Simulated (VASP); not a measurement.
Te3As2 (Kalgoorlieite): relaxation of cell and atoms with PBE

The system is Te3As2 (Kalgoorlieite).

```xyz
10
Lattice="7.1787 -2.0099 0.0000 7.1787 2.0099 0.0000 -0.8812 0.0000 9.8597" Properties=species:S:1:pos:R:3 pbc="T T T"
Te    8.1320    0.0000    9.5097
Te    5.3441    0.0000    0.3500
Te    2.6092    0.0000    6.5173
Te   10.8670    0.0000    3.3424
Te   13.3139    0.0000    7.0319
Te    0.1622    0.0000    2.8278
As    5.0590    0.0000    5.5155
As    8.4171    0.0000    4.3442
As   10.6914    0.0000    8.4715
As    2.7847    0.0000    1.3882
```

| Item | Value |
| --- | --- |
| Program | VASP 6.6.1 |
| Task | relaxation of cell and atoms |
| Functional | PBE |
| Potentials or basis | VASP PAW PBE potentials, release 64 (Te, As) |
| Cutoff | 600 eV |
| k mesh | 5 × 5 × 3 |
| Occupations | fermi-dirac, width 0.05 eV |
| Spin | no spin polarisation |
| Target pressure | 2 GPa |
| Further INCAR settings | ALGO = Fast; EDIFF = 1e-06; IBRION = 2; EDIFFG = -0.005; NSW = 40; ISIF = 3 |
| Target pressure | 2 GPa |

```yaml
Relaxed_volume: 27.92 Å³/atom
Relaxed_cell: a = 7.365 Å, b = 7.365 Å, c = 9.818 Å, α = 96.01°, β = 96.01°, γ = 31.83°
Space_group_after_relaxing_to_0.05_Å: C2/m (No. 12)
Energy_change_on_relaxing_the_enthalpy_is_what_falls: +2.3 meV/atom
Ionic_steps: 26
Pressure_after_relaxing: 2.0 GPa
Largest_force_after_relaxing: 0.004 eV/Å
Band_gap_on_the_k_mesh: 0.42 eV, indirect (least direct gap 0.48 eV)
```

Forces in eV/Å, atoms in the order of the input:
```
Te   0.000  0.000  0.000
Te   0.000  0.000  0.000
Te  -0.002  0.000  0.001
Te   0.002  0.000 -0.001
Te  -0.002  0.000 -0.002
Te   0.002  0.000  0.002
As   0.003  0.000 -0.003
As  -0.003  0.000  0.003
As   0.000  0.000  0.001
As   0.000  0.000 -0.001
```

Step by step:
```
step  energy change (eV)  largest force (eV/Å)  pressure (GPa)  volume (Å³)
   1              0.0000                0.2629            2.08       284.53
   2             -0.0206                0.1452            1.66       285.09
   3             -0.0274                0.1131            1.40       285.46
   4             -0.0178                0.1043            1.56       284.01
   5              0.0138                0.1336            1.96       280.66
   6              0.0232                0.1400            2.06       279.88
   7              0.0225                0.1131            2.05       279.73
   8              0.0235                0.0430            2.03       279.29
   9              0.0257                0.0292            2.02       279.07
  10              0.0232                0.0283            1.98       279.25
  11              0.0233                0.0277            1.98       279.24
  12              0.0230                0.0155            2.00       279.23
  13              0.0230                0.0132            2.01       279.23
  14              0.0223                0.0113            1.99       279.28
  15              0.0209                0.0105            1.96       279.39
  16              0.0212                0.0086            1.96       279.36
  17              0.0222                0.0080            1.98       279.28
  18              0.0243                0.0185            2.02       279.11
  19              0.0234                0.0138            2.01       279.18
  20              0.0233                0.0124            2.00       279.19
  21              0.0230                0.0101            2.00       279.21
  22              0.0226                0.0078            1.99       279.24
  23              0.0230                0.0062            2.00       279.20
  24              0.0232                0.0058            2.01       279.19
  25              0.0231                0.0049            2.01       279.19
  26              0.0228                0.0043            2.01       279.22
```

Final structure:
```yaml
crystal:
  lattice:
    - [7.08251, -2.01970, -0.07288]
    - [7.08251, 2.01970, -0.07288]
    - [-0.96907, 0.00000, 9.76967]
  atoms:
    - { symbol: Te, position: [0.62283, 0.62283, 0.96172] }
    - { symbol: Te, position: [0.37717, 0.37717, 0.03828] }
    - { symbol: Te, position: [0.21790, 0.21790, 0.65892] }
    - { symbol: Te, position: [0.78210, 0.78210, 0.34108] }
    - { symbol: Te, position: [0.97160, 0.97160, 0.71543] }
    - { symbol: Te, position: [0.02840, 0.02840, 0.28457] }
    - { symbol: As, position: [0.38516, 0.38516, 0.55339] }
    - { symbol: As, position: [0.61484, 0.61484, 0.44661] }
    - { symbol: As, position: [0.79928, 0.79928, 0.85862] }
    - { symbol: As, position: [0.20072, 0.20072, 0.14138] }
```

Levels at points of the mesh, in eV from the valence-band top:
| k point | band 25 | band 26 | band 27 | band 28 | band 29 | band 30 | band 31 | band 32 |
| --- | --- | --- | --- | --- | --- | --- | --- | --- |
| (0.00, 0.00, 0.00) | -0.80 | -0.52 | -0.42 | -0.42 | 1.15 | 1.28 | 1.41 | 1.55 |

It took 42 min on 1 thread of Intel(R) Xeon(R) 6975P-C (Granite Rapids) (shared host), peak memory 0.74 GiB.

Caveat: the cell is relaxed towards a set pressure, so the enthalpy falls and the energy may rise; spin-orbit coupling is left out, which moves the levels of the heavy elements; an odd mesh through Γ misses points on the zone boundary, where band edges often lie.
